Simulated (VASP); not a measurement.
# MnV (Pm-3m) in VASP: further runs

The runs below take MnV through relaxation of cell and atoms, single point, with PBEsol.

Program: VASP 6.6.1. These are calculated values, not measurements. Logs are shortened: lines on timing, memory, paths and dates and some standing lists are left out, and cuts for length are marked.

## Step 1: The cell of the first run

The structure is cubic, space group Pm-3m (No. 221). The conventional cell has a = 2.804 Å, b = 2.804 Å, c = 2.804 Å, α = 90.00°, β = 90.00°, γ = 90.00°. Mn (site symmetry m-3m) has 8 V at 2.43 Å and 6 Mn at 2.80 Å within 3.2 Å. Within 3.2 Å of V (site symmetry m-3m) lie 8 Mn at 2.43 Å and 6 V at 2.80 Å.

## Step 2: Relaxation of cell and atoms, PBEsol, target pressure 10 GPa, at which the enthalpy is minimised

Input file INCAR:

```
ALGO = Normal ; EDIFF = 1E-6
EDIFFG = -0.008 ; ENCUT = 600
GGA = PS ; IBRION = 2
ISIF = 3 ; ISMEAR = 0
LASPH = T ; LCHARG = F
LREAL = F ; LWAVE = F
NELM = 100 ; NSW = 70
PREC = Accurate ; PSTRESS = 100.0
SIGMA = 0.1
```

Input file KPOINTS:

```
k-points
0
Gamma
  14 14 14
```

Input file POSCAR:

```
MnV
1.0
    2.8038129141      0.0000000000      0.0000000000
    0.0000000000      2.8038129141      0.0000000000
    0.0000000000      0.0000000000      2.8038129141
Mn V
1 1
Direct
    0.0000000000      0.0000000000      0.0000000000
    0.5000000000      0.5000000000      0.5000000000
```

Potentials or basis: VASP PAW PBE potentials, release 64 (Mn_pv, V_sv).

Launch:

```sh
> cat potpaw_PBE.64/Mn_pv/POTCAR potpaw_PBE.64/V_sv/POTCAR > POTCAR
> mpirun -np 1 vasp_std > vasp.out
```

OUTCAR:

```text
EDIFF = 1E-6
   EDIFFG = -0.008
   ENCUT = 600
   GGA = PS
   IBRION = 2
   ISIF = 3
   ISMEAR = 0
   LASPH = T
   LREAL = F
   NELM = 100
   NSW = 70
   PREC = Accurate
   PSTRESS = 100.0

 ion  position               nearest neighbor table
   1  0.000  0.000  0.000-   2 2.43   2 2.43   2 2.43   2 2.43   2 2.43   2 2.43   2 2.43   2 2.43

   2  0.500  0.500  0.500-   1 2.43   1 2.43   1 2.43   1 2.43   1 2.43   1 2.43   1 2.43   1 2.43

  LATTYP: Found a simple cubic cell.
 ALAT       =     2.8038129141

  Lattice vectors:

 A1 = (   2.8038129141,   0.0000000000,   0.0000000000)
 A2 = (   0.0000000000,   2.8038129141,   0.0000000000)
 A3 = (   0.0000000000,   0.0000000000,   2.8038129141)

Analysis of symmetry for initial positions (statically):
=====================================================================
 Subroutine PRICEL returns:
 Original cell was already a primitive cell.

 Routine SETGRP: Setting up the symmetry group for a
 simple cubic supercell.

 Subroutine GETGRP returns: Found 48 space group operations
 (whereof 48 operations were pure point group operations)
 out of a pool of 48 trial point group operations.

The static configuration has the point symmetry O_h .

Analysis of symmetry for dynamics (positions and initial velocities):
=====================================================================
 Subroutine PRICEL returns:
 Original cell was already a primitive cell.

 Routine SETGRP: Setting up the symmetry group for a
 simple cubic supercell.

 Subroutine GETGRP returns: Found 48 space group operations
 (whereof 48 operations were pure point group operations)
 out of a pool of 48 trial point group operations.

The dynamic configuration has the point symmetry O_h .

 Subroutine INISYM returns: Found 48 space group operations
 (whereof 48 operations are pure point group operations),
 and found     1 'primitive' translations

----------------------------------------------------------------------------------------

                                     Primitive cell

  volume of cell :      22.0418

  direct lattice vectors                    reciprocal lattice vectors
     2.803812914  0.000000000  0.000000000     0.356657177  0.000000000  0.000000000
     0.000000000  2.803812914  0.000000000     0.000000000  0.356657177  0.000000000
[... 79 lines left out ...]
   ISPIN  =      1    spin polarized calculation?
   LNONCOLLINEAR =      F non collinear calculations
   LSORBIT =      F    spin-orbit coupling
   LASPH  =      T    aspherical Exc in radial PAW
   ENCUT  =  600.0 eV  44.10 Ry    6.64 a.u.   5.60  5.60  5.60*2*pi/ulx,y,z
   NELM   =    100;   NELMIN=  2; NELMDL= -5     # of ELM steps
   EDIFF  = 0.1E-05   stopping-criterion for ELM
   LREAL  =      F    real-space projection
   EDIFFG = -.8E-02   stopping-criterion for IOM
   NSW    =     70    number of steps for IOM
   IBRION =      2    ionic relax: 0-MD 1-quasi-New 2-CG
   NFREE  =      1    steps in history (QN), initial steepest desc. (CG)
   ISIF   =      3    stress and relaxation
   ISYM   =      2    0-nonsym 1-usesym 2-fastsym
   POTIM  = 0.5000    time-step for ionic-motion
   TEBEG  =    0.0;   TEEND  =   0.0 temperature during run
   PSTRESS=  100.0 pullay stress
   NELECT =      26.0000    total number of electrons
   NUPDOWN=      -1.0000    fix difference up-down
   EMIN   =  10.00;   EMAX   =-10.00  energy-range for DOS
   EFERMI =   0.00;   METHOD = LEGACY
   ISMEAR =     0;   SIGMA  =   0.10  broadening in eV -4-tet -1-fermi 0-gaus
   EFERMI_NEDOS =   21; number of points for ismear=-14 and -15
   IALGO  =     38    algorithm
   IMIX   =      4    mixing-type and parameters
     AMIX     =   0.40;   BMIX     =  1.00
     AMIX_MAG =   1.60;   BMIX_MAG =  1.00
  volume/ion in A,a.u.               =      11.02        74.37
  Fermi-wavevector in a.u.,A,eV,Ry     =   1.729751  3.268755 40.709154  2.992038
  Thomas-Fermi vector in A             =   2.804437
   LORBIT       =      0    0 simple, 1 ext, 2 COOP (PROOUT), +10 PAW based schemes
   GGA     = PS    functional components
   LHFCALC =     F    Hartree Fock is set to
   AEXX    =    0.0000 exact exchange contribution
   IVDW    =     0    specifies the selected vdW correction
   LEPSILON=     F    determine dielectric tensor
   LRPA    =     F    only Hartree local field effects (RPA)
 conjugate gradient relaxation of ions
 non-spin polarized calculation
 Gauss-broadening in eV      SIGMA  =   0.10
  energy-cutoff  :      600.00
  volume of cell :       22.04
 maximum number of plane-waves:       756
 NGX is ok and might be reduce to    24
   NGX = 11   NGY = 11   NGZ = 11

 number of electron      26.0000017 magnetization

 Free energy of the ion-electron system (eV)
  ---------------------------------------------------
  ext. energy  EPLUGINS =         0.00000000
  ---------------------------------------------------
  free energy    TOTEN  =       -19.94686057 eV

  energy without entropy =      -19.94368133  energy(sigma->0) =      -19.94527095

 E-fermi :  11.4913     XC(G=0): -14.1357

 val. band max:       11.4548004292   @ k =   0.5000   0.1429   0.0000
 cond. band min:      11.4923652675   @ k =   0.5000   0.3571   0.0000
 fundamental gap:      0.0375648383
 Fermi energy:        11.4913237139

 k-point     1 :       0.0000    0.0000    0.0000
  band No.  band energies     occupation
      1     -52.5019      2.00000
      2     -36.2685      2.00000
      3     -36.2684      2.00000
      4     -36.2684      2.00000
      5     -26.2934      2.00000
      6     -26.2934      2.00000
[... 457 lines left out ...]
      4     -36.2473      2.00000
      5     -26.5569      2.00000
      6     -26.4012      2.00000
[... 9 lines left out ...]
     16      13.0024      0.00000
     17      13.2658      0.00000

 [... further k-points ...]
[... 5 lines left out ...]
  --------------------------------------------------------------------------------------
  -------------------------------------------------------------------------------------
  Total        1.3891496      1.3891496      1.3891496     -0.0000000     -0.0000000      0.0000000
  in kB      100.9746846    100.9746846    100.9746846     -0.0000000     -0.0000000      0.0000000
  external PRESSURE =       0.9746846 kB  Pullay stress =     100.0000000 kB

 VOLUME and BASIS-vectors are now :
 -----------------------------------------------------------------------------
  energy-cutoff  :      600.00
  volume of cell :       22.04
      direct lattice vectors                 reciprocal lattice vectors
     2.803812914  0.000000000  0.000000000     0.356657177  0.000000000  0.000000000
     0.000000000  2.803812914  0.000000000     0.000000000  0.356657177  0.000000000
     0.000000000  0.000000000  2.803812914     0.000000000  0.000000000  0.356657177

 POSITION                                       TOTAL-FORCE (eV/Angst)
 -----------------------------------------------------------------------------------
      0.00000      0.00000      0.00000         0.000000      0.000000      0.000000
      1.40191      1.40191      1.40191         0.000000      0.000000      0.000000
 -----------------------------------------------------------------------------------
    total drift:                                0.000000      0.000000     -0.000000

  FREE ENERGIE OF THE ION-ELECTRON SYSTEM (eV)
  ---------------------------------------------------
  free  energy   TOTEN  =       -19.9468605673 eV

  energy  without entropy=      -19.9436813299  energy(sigma->0) =      -19.94527095

  enthalpy is  TOTEN    =       -18.5711200982 eV   P V=        1.3757404692

 reached required accuracy - stopping structural energy minimisation
```

OSZICAR:

```text
N       E                     dE             d eps       ncg     rms          rms(c)
DAV:   1     0.306076958654E+03    0.30608E+03   -0.17553E+04  4112   0.219E+03
DAV:   2    -0.122785687903E+02   -0.31836E+03   -0.31507E+03  4162   0.584E+02
DAV:   3    -0.231183922937E+02   -0.10840E+02   -0.10705E+02  4809   0.124E+02
DAV:   4    -0.232922539935E+02   -0.17386E+00   -0.17303E+00  4870   0.155E+01
DAV:   5    -0.232949928103E+02   -0.27388E-02   -0.27382E-02  4793   0.195E+00    0.291E+01
DAV:   6    -0.207517582122E+02    0.25432E+01   -0.24805E+01  4204   0.544E+01    0.112E+01
DAV:   7    -0.242811687956E+02   -0.35294E+01   -0.61779E+01  5314   0.493E+01    0.273E+01
DAV:   8    -0.199935042431E+02    0.42877E+01   -0.34813E+01  5214   0.366E+01    0.261E+00
DAV:   9    -0.199567317758E+02    0.36772E-01   -0.23895E-01  4306   0.438E+00    0.121E+00
DAV:  10    -0.199494244398E+02    0.73073E-02   -0.85646E-02  4865   0.232E+00    0.782E-01
DAV:  11    -0.199469931906E+02    0.24312E-02   -0.10970E-02  4814   0.118E+00    0.169E-01
DAV:  12    -0.199469076910E+02    0.85500E-04   -0.32884E-04  4532   0.198E-01    0.953E-02
DAV:  13    -0.199468607685E+02    0.46923E-04   -0.28156E-04  4930   0.156E-01    0.767E-03
DAV:  14    -0.199468605673E+02    0.20114E-06   -0.40528E-06  3939   0.258E-02
   1 F= -.18571120E+02 E0= -.18569530E+02  d E =-.185711E+02
```

CONTCAR:

```text
MnV
   1.00000000000000
     2.8038129140999999    0.0000000000000000    0.0000000000000000
     0.0000000000000000    2.8038129140999999    0.0000000000000000
     0.0000000000000000    0.0000000000000000    2.8038129140999999
  Mn              V
     1     1
Direct
     0.0000000000000000    0.0000000000000000    0.0000000000000000
     0.5000000000000000    0.5000000000000000    0.5000000000000000

  0.00000000E+00  0.00000000E+00  0.00000000E+00
  0.00000000E+00  0.00000000E+00  0.00000000E+00
```

It took 27 s on 1 thread of AMD EPYC 9R45 (Zen 5), shared host; peak memory 0.15 GiB.

What came out:

```
Free energy             : -19.9469 eV
Pressure after relaxing : 10.1 GPa
Band gap on the k mesh  : zero (band 13 reaches 12.49 eV, above the bottom of band 14 at 11.03 eV)
```

Final structure:
```yaml
crystal:
  lattice:
    - [2.80381, 0.00000, 0.00000]
    - [0.00000, 2.80381, 0.00000]
    - [0.00000, 0.00000, 2.80381]
  atoms:
    - { symbol: Mn, position: [0.00000, 0.00000, 0.00000] }
    - { symbol: V, position: [0.50000, 0.50000, 0.50000] }
```

Caveat: the relaxation stopped at its first step, so nothing moved; the cell is relaxed towards a set pressure, so the enthalpy falls and the energy may rise; the PAW data sets were made with another functional, which shifts forces and pressure a little. Spin polarisation is off, so any magnetic state and its effect on volume and gap are missing.

[end of part 1 of 2]
